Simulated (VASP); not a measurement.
# YVO4 (I4_1/amd) in VASP: single point with PBEsol

Aim: the single point of YVO4 with PBEsol.

Program: VASP 6.6.1. These are calculated values, not measurements. Logs are shortened: lines on timing, memory, paths and dates and some standing lists are left out, and cuts for length are marked.

### Step 1. The structure

The structure is tetragonal, space group I4_1/amd (No. 141). Conventional cell: a = 7.108 Å, b = 7.108 Å, c = 6.239 Å, α = 90.00°, β = 90.00°, γ = 90.00°. Y (site symmetry -4m2) is surrounded by 8 O at 2.29 to 2.42 Å. V (site symmetry -4m2) is surrounded by 4 O at 1.71 Å. O (site symmetry m) is surrounded by 1 V at 1.71 Å.

### Step 2. Single point, PBEsol

INCAR

```
PREC = Accurate
ENCUT = 520
EDIFF = 1E-7
ISMEAR = 0
SIGMA = 0.02
LREAL = F
LASPH = T
NELM = 100
ALGO = Fast
ISIF = 2
LWAVE = F
LCHARG = F
GGA = PS
NBANDS = 60
```

KPOINTS

```
Automatic mesh
0
Gamma
  6 6 6
```

POSCAR

```
YVO4
1.0
   -3.5539099619      3.5539099619      3.1196290871
    3.5539099619     -3.5539099619      3.1196290871
    3.5539099619      3.5539099619     -3.1196290871
Y V O
2 2 8
Direct
    0.0000000000      0.0000000000      0.0000000000
    0.7500000000      0.2500000000      0.5000000000
    0.5000000000      0.5000000000      0.0000000000
    0.2500000000      0.7500000000      0.5000000000
    0.5098334097      0.3252050689      0.1846283408
    0.0752050689      0.3905767282      0.3153716592
    0.1405767282      0.3252050689      0.8153716592
    0.0752050689      0.7598334097      0.6846283408
    0.2401665903      0.9247949311      0.3153716592
    0.6747949311      0.4901665903      0.8153716592
    0.6094232718      0.9247949311      0.6846283408
    0.6747949311      0.8594232718      0.1846283408
```

Potentials or basis: VASP PAW PBE potentials, release 64 (Y_sv, V_sv, O).

The run is started by

```console
> cat potpaw_PBE.64/Y_sv/POTCAR potpaw_PBE.64/V_sv/POTCAR potpaw_PBE.64/O/POTCAR > POTCAR
> mpirun -np 1 vasp_std > vasp.out
```

OUTCAR:

```text
PREC = Accurate
   ENCUT = 520
   EDIFF = 1E-7
   ISMEAR = 0
   LREAL = F
   LASPH = T
   NELM = 100
   ISIF = 2
   GGA = PS

 ion  position               nearest neighbor table
   1  0.000  0.000  0.000-   8 2.29   9 2.29   6 2.29  11 2.29   5 2.42  10 2.42  12 2.42   7 2.42
                             3 3.12   3 3.12   2 3.88   2 3.88   2 3.88   2 3.88
   2  0.750  0.250  0.500-   5 2.29  10 2.29   7 2.29  12 2.29   8 2.42   9 2.42   6 2.42  11 2.42
                             4 3.12   4 3.12   1 3.88   1 3.88   1 3.88   1 3.88
   3  0.500  0.500  0.000-   7 1.71  12 1.71  10 1.71   5 1.71   1 3.12   1 3.12
   4  0.250  0.750  0.500-   6 1.71  11 1.71   9 1.71   8 1.71   2 3.12   2 3.12
   5  0.510  0.325  0.185-   3 1.71   2 2.29   1 2.42
   6  0.075  0.391  0.315-   4 1.71   1 2.29   2 2.42
   7  0.141  0.325  0.815-   3 1.71   2 2.29   1 2.42
   8  0.075  0.760  0.685-   4 1.71   1 2.29   2 2.42
   9  0.240  0.925  0.315-   4 1.71   1 2.29   2 2.42
  10  0.675  0.490  0.815-   3 1.71   2 2.29   1 2.42
  11  0.609  0.925  0.685-   4 1.71   1 2.29   2 2.42
  12  0.675  0.859  0.185-   3 1.71   2 2.29   1 2.42

  LATTYP: Found a body centered tetragonal cell.
 ALAT       =     7.1078199238
 C/A-ratio  =     0.8778019479

  Lattice vectors:

 A1 = (  -3.5539099619,   3.5539099619,   3.1196290871)
 A2 = (   3.5539099619,  -3.5539099619,   3.1196290871)
 A3 = (   3.5539099619,   3.5539099619,  -3.1196290871)

Analysis of symmetry for initial positions (statically):
=====================================================================
 Subroutine PRICEL returns:
 Original cell was already a primitive cell.

 Routine SETGRP: Setting up the symmetry group for a
 body centered tetragonal supercell.

 Subroutine GETGRP returns: Found 16 space group operations
 (whereof  8 operations were pure point group operations)
 out of a pool of 16 trial point group operations.

The static configuration has the point symmetry D_2d.
 The point group associated with its full space group is D_4h.

Analysis of symmetry for dynamics (positions and initial velocities):
=====================================================================
 Subroutine PRICEL returns:
 Original cell was already a primitive cell.

 Routine SETGRP: Setting up the symmetry group for a
 body centered tetragonal supercell.

 Subroutine GETGRP returns: Found 16 space group operations
 (whereof  8 operations were pure point group operations)
 out of a pool of 16 trial point group operations.

The dynamic configuration has the point symmetry D_2d.
 The point group associated with its full space group is D_4h.

 Subroutine INISYM returns: Found 16 space group operations
 (whereof  8 operations are pure point group operations),
 and found     1 'primitive' translations

----------------------------------------------------------------------------------------

                                     Primitive cell

  volume of cell :     157.6071

  direct lattice vectors                    reciprocal lattice vectors
    -3.553909962  3.553909962  3.119629087     0.000000000  0.140690115  0.160275464
     3.553909962 -3.553909962  3.119629087     0.140690115  0.000000000  0.160275464
     3.553909962  3.553909962 -3.119629087     0.140690115  0.140690115  0.000000000

  length of vectors
     5.915457520  5.915457520  5.915457520     0.213264936  0.213264936  0.198965868

  position of ions in fractional coordinates (direct lattice)
     0.000000000  0.000000000  0.000000000
     0.750000000  0.250000000  0.500000000
     0.500000000  0.500000000  0.000000000
     0.250000000  0.750000000  0.500000000
     0.509833410  0.325205069  0.184628341
     0.075205069  0.390576728  0.315371659
     0.140576728  0.325205069  0.815371659
     0.075205069  0.759833410  0.684628341
     0.240166590  0.924794931  0.315371659
     0.674794931  0.490166590  0.815371659
     0.609423272  0.924794931  0.684628341
     0.674794931  0.859423272  0.184628341

  ion indices of the primitive-cell ions
   primitive index   ion index
                 1           1
                 2           2
                 3           3
                 4           4
                 5           5
                 6           6
                 7           7
                 8           8
                 9           9
                10          10
                11          11
                12          12

----------------------------------------------------------------------------------------

 KPOINTS: Automatic mesh

Automatic generation of k-mesh.
 Grid dimensions read from file:
 generate k-points for:    6    6    6

 Generating k-lattice:

  Cartesian coordinates                     Fractional coordinates (reciprocal lattice)
     0.000000000  0.023448352  0.026712577     0.166666667  0.000000000 -0.000000000
     0.023448352  0.000000000  0.026712577     0.000000000  0.166666667 -0.000000000
     0.023448352  0.023448352  0.000000000     0.000000000  0.000000000  0.166666667

  Length of vectors
     0.035544156  0.035544156  0.033160978

  Shift w.r.t. Gamma in fractional coordinates (k-lattice)
     0.000000000  0.000000000  0.000000000

 Subroutine IBZKPT returns following result:
 ===========================================

 Found     30 irreducible k-points:

 Following reciprocal coordinates:
            Coordinates               Weight
  0.000000  0.000000  0.000000      1.000000
  0.166667  0.000000  0.000000      8.000000
  0.333333 -0.000000  0.000000      8.000000
  0.500000  0.000000 -0.000000      4.000000
  0.166667  0.166667  0.000000      8.000000
  0.333333  0.166667  0.000000     16.000000
[... 16 lines left out ...]
 -0.333333 -0.333333  0.166667      8.000000
 -0.166667 -0.333333  0.166667      8.000000
 [... further k-points ...]
   k-points           NKPTS =     30   k-points in BZ     NKDIM =     30   number of bands    NBANDS=     60
   number of dos      NEDOS =    301   number of ions     NIONS =     12
   total plane-waves  NPLWV = 110592
   dimension x,y,z NGX =    48 NGY =   48 NGZ =   48
   dimension x,y,z NGXF=    96 NGYF=   96 NGZF=   96
   ions per type =               2   2   8
   NGX,Y,Z   is equivalent  to a cutoff of  13.49, 13.49, 13.49 a.u.
   NGXF,Y,Z  is equivalent  to a cutoff of  26.98, 26.98, 26.98 a.u.
 SYSTEM =  unknown system
   PREC   = accura    normal or accurate (medium, high low for compatibility)
   ISTART =      0    job   : 0-new  1-cont  2-samecut
   ICHARG =      2    charge: 1-file 2-atom 10-const
   ISPIN  =      1    spin polarized calculation?
   LNONCOLLINEAR =      F non collinear calculations
   LSORBIT =      F    spin-orbit coupling
   LASPH  =      T    aspherical Exc in radial PAW
   ENCUT  =  520.0 eV  38.22 Ry    6.18 a.u.  11.00 11.00 11.00*2*pi/ulx,y,z
   NELM   =    100;   NELMIN=  2; NELMDL= -5     # of ELM steps
   EDIFF  = 0.1E-06   stopping-criterion for ELM
   LREAL  =      F    real-space projection
   EDIFFG = 0.1E-05   stopping-criterion for IOM
   NSW    =      0    number of steps for IOM
   IBRION =     -1    ionic relax: 0-MD 1-quasi-New 2-CG
   NFREE  =      0    steps in history (QN), initial steepest desc. (CG)
   ISIF   =      2    stress and relaxation
   ISYM   =      2    0-nonsym 1-usesym 2-fastsym
   POTIM  = 0.5000    time-step for ionic-motion
   TEBEG  =    0.0;   TEEND  =   0.0 temperature during run
   PSTRESS=    0.0 pullay stress
   NELECT =      96.0000    total number of electrons
   NUPDOWN=      -1.0000    fix difference up-down
   EMIN   =  10.00;   EMAX   =-10.00  energy-range for DOS
   EFERMI =   0.00;   METHOD = LEGACY
   ISMEAR =     0;   SIGMA  =   0.02  broadening in eV -4-tet -1-fermi 0-gaus
   EFERMI_NEDOS =   21; number of points for ismear=-14 and -15
   IALGO  =     68    algorithm
   IMIX   =      4    mixing-type and parameters
     AMIX     =   0.40;   BMIX     =  1.00
     AMIX_MAG =   1.60;   BMIX_MAG =  1.00
  volume/ion in A,a.u.               =      13.13        88.63
  Fermi-wavevector in a.u.,A,eV,Ry     =   1.387735  2.622440 26.202227  1.925809
  Thomas-Fermi vector in A             =   2.511928
   LORBIT       =      0    0 simple, 1 ext, 2 COOP (PROOUT), +10 PAW based schemes
   GGA     = PS    functional components
   LHFCALC =     F    Hartree Fock is set to
   AEXX    =    0.0000 exact exchange contribution
   IVDW    =     0    specifies the selected vdW correction
   LEPSILON=     F    determine dielectric tensor
   LRPA    =     F    only Hartree local field effects (RPA)
 non-spin polarized calculation
 RMM-DIIS sequential band-by-band and
 Gauss-broadening in eV      SIGMA  =   0.02
  energy-cutoff  :      520.00
  volume of cell :      157.61
 maximum number of plane-waves:      4280
 NGX is ok and might be reduce to    48
   NGX = 21   NGY = 21   NGZ = 21

 number of electron      96.0000007 magnetization

 Free energy of the ion-electron system (eV)
  ---------------------------------------------------
  ext. energy  EPLUGINS =         0.00000000
  ---------------------------------------------------
  free energy    TOTEN  =      -111.55320493 eV

  energy without entropy =     -111.55320493  energy(sigma->0) =     -111.55320493

 E-fermi :   1.4447     XC(G=0): -10.5228

 val. band max:        1.3363051442   @ k =   0.0000   0.0000   0.0000
 cond. band min:       4.2462312114   @ k =   0.0000   0.0000   0.0000
 fundamental gap:      2.9099260671
 Fermi energy:         1.4446830136

 k-point     1 :       0.0000    0.0000    0.0000
  band No.  band energies     occupation
      1     -61.9557      2.00000
      2     -61.9551      2.00000
      3     -38.1796      2.00000
      4     -38.1530      2.00000
      5     -36.1844      2.00000
      6     -36.1842      2.00000
[... 1501 lines left out ...]
     59       8.7009      0.00000
     60       8.8060      0.00000

 [... further k-points ...]

------------------------ aborting loop because EDIFF is reached ----------------------------------------

  FORCE on cell =-STRESS in cart. coord.  units (eV):
  Direction    XX          YY          ZZ          XY          YZ          ZX
  --------------------------------------------------------------------------------------
  -------------------------------------------------------------------------------------
  Total        0.4390816      0.4390816      0.7546617      0.0000000     -0.0000000      0.0000000
  in kB        4.4635459      4.4635459      7.6716198      0.0000000     -0.0000000      0.0000000
  external PRESSURE =       5.5329039 kB  Pullay stress =       0.0000000 kB

 VOLUME and BASIS-vectors are now :
 -----------------------------------------------------------------------------
  energy-cutoff  :      520.00
  volume of cell :      157.61
      direct lattice vectors                 reciprocal lattice vectors
    -3.553909962  3.553909962  3.119629087     0.000000000  0.140690115  0.160275464
     3.553909962 -3.553909962  3.119629087     0.140690115  0.000000000  0.160275464
     3.553909962  3.553909962 -3.119629087     0.140690115  0.140690115  0.000000000

 POSITION                                       TOTAL-FORCE (eV/Angst)
 -----------------------------------------------------------------------------------
      0.00000      0.00000      0.00000         0.000000     -0.000000      0.000000
      0.00000      3.55391      1.55981         0.000000     -0.000000      0.000000
      0.00000      0.00000      3.11963         0.000000     -0.000000      0.000000
      3.55391      0.00000      1.55981         0.000000     -0.000000      0.000000
     -0.00000      1.31230      2.02904         0.000000      0.115147     -0.087724
      2.24160     -0.00000      0.46922        -0.115147     -0.000000     -0.087724
      3.55391      2.24160     -1.09059         0.000000     -0.115147     -0.087724
      4.86621      0.00000      0.46922         0.115147     -0.000000     -0.087724
      3.55391     -1.31230      2.65041         0.000000     -0.115147      0.087724
      2.24160      3.55391      1.09059        -0.115147     -0.000000      0.087724
      3.55391      1.31230      2.65041         0.000000      0.115147      0.087724
      1.31230      0.00000      4.21022         0.115147     -0.000000      0.087724
 -----------------------------------------------------------------------------------
    total drift:                                0.000000     -0.000000      0.000000

  FREE ENERGIE OF THE ION-ELECTRON SYSTEM (eV)
  ---------------------------------------------------
  free  energy   TOTEN  =      -111.5532049291 eV

  energy  without entropy=     -111.5532049291  energy(sigma->0) =     -111.55320493
```

It took 15 min on 1 thread of Intel Xeon Platinum 8259CL at 2.50GHz (Skylake/Cascade Lake), shared host; peak memory 0.48 GiB.

Results:

* Free energy: -111.5532 eV
* Pressure: 0.6 GPa
* Largest force: 0.145 eV/Å
* Band gap on the k mesh: 2.91 eV, direct

Forces on the atoms (eV/Å):
```
Y    0.000  0.000  0.000
Y    0.000  0.000  0.000
V    0.000  0.000  0.000
V    0.000  0.000  0.000
O    0.000  0.115 -0.088
O   -0.115  0.000 -0.088
O    0.000 -0.115 -0.088
O    0.115  0.000 -0.088
O    0.000 -0.115  0.088
O   -0.115  0.000  0.088
O    0.000  0.115  0.088
O    0.115  0.000  0.088
```

Stress tensor (GPa, compression positive):
```
0.45 0.00 0.00
0.00 0.45 0.00
0.00 0.00 0.77
```

Caveat: the PAW data sets were made with another functional, which shifts forces and pressure a little. Expect the measured gap to be larger: semilocal functionals such as PBEsol lack the derivative discontinuity.
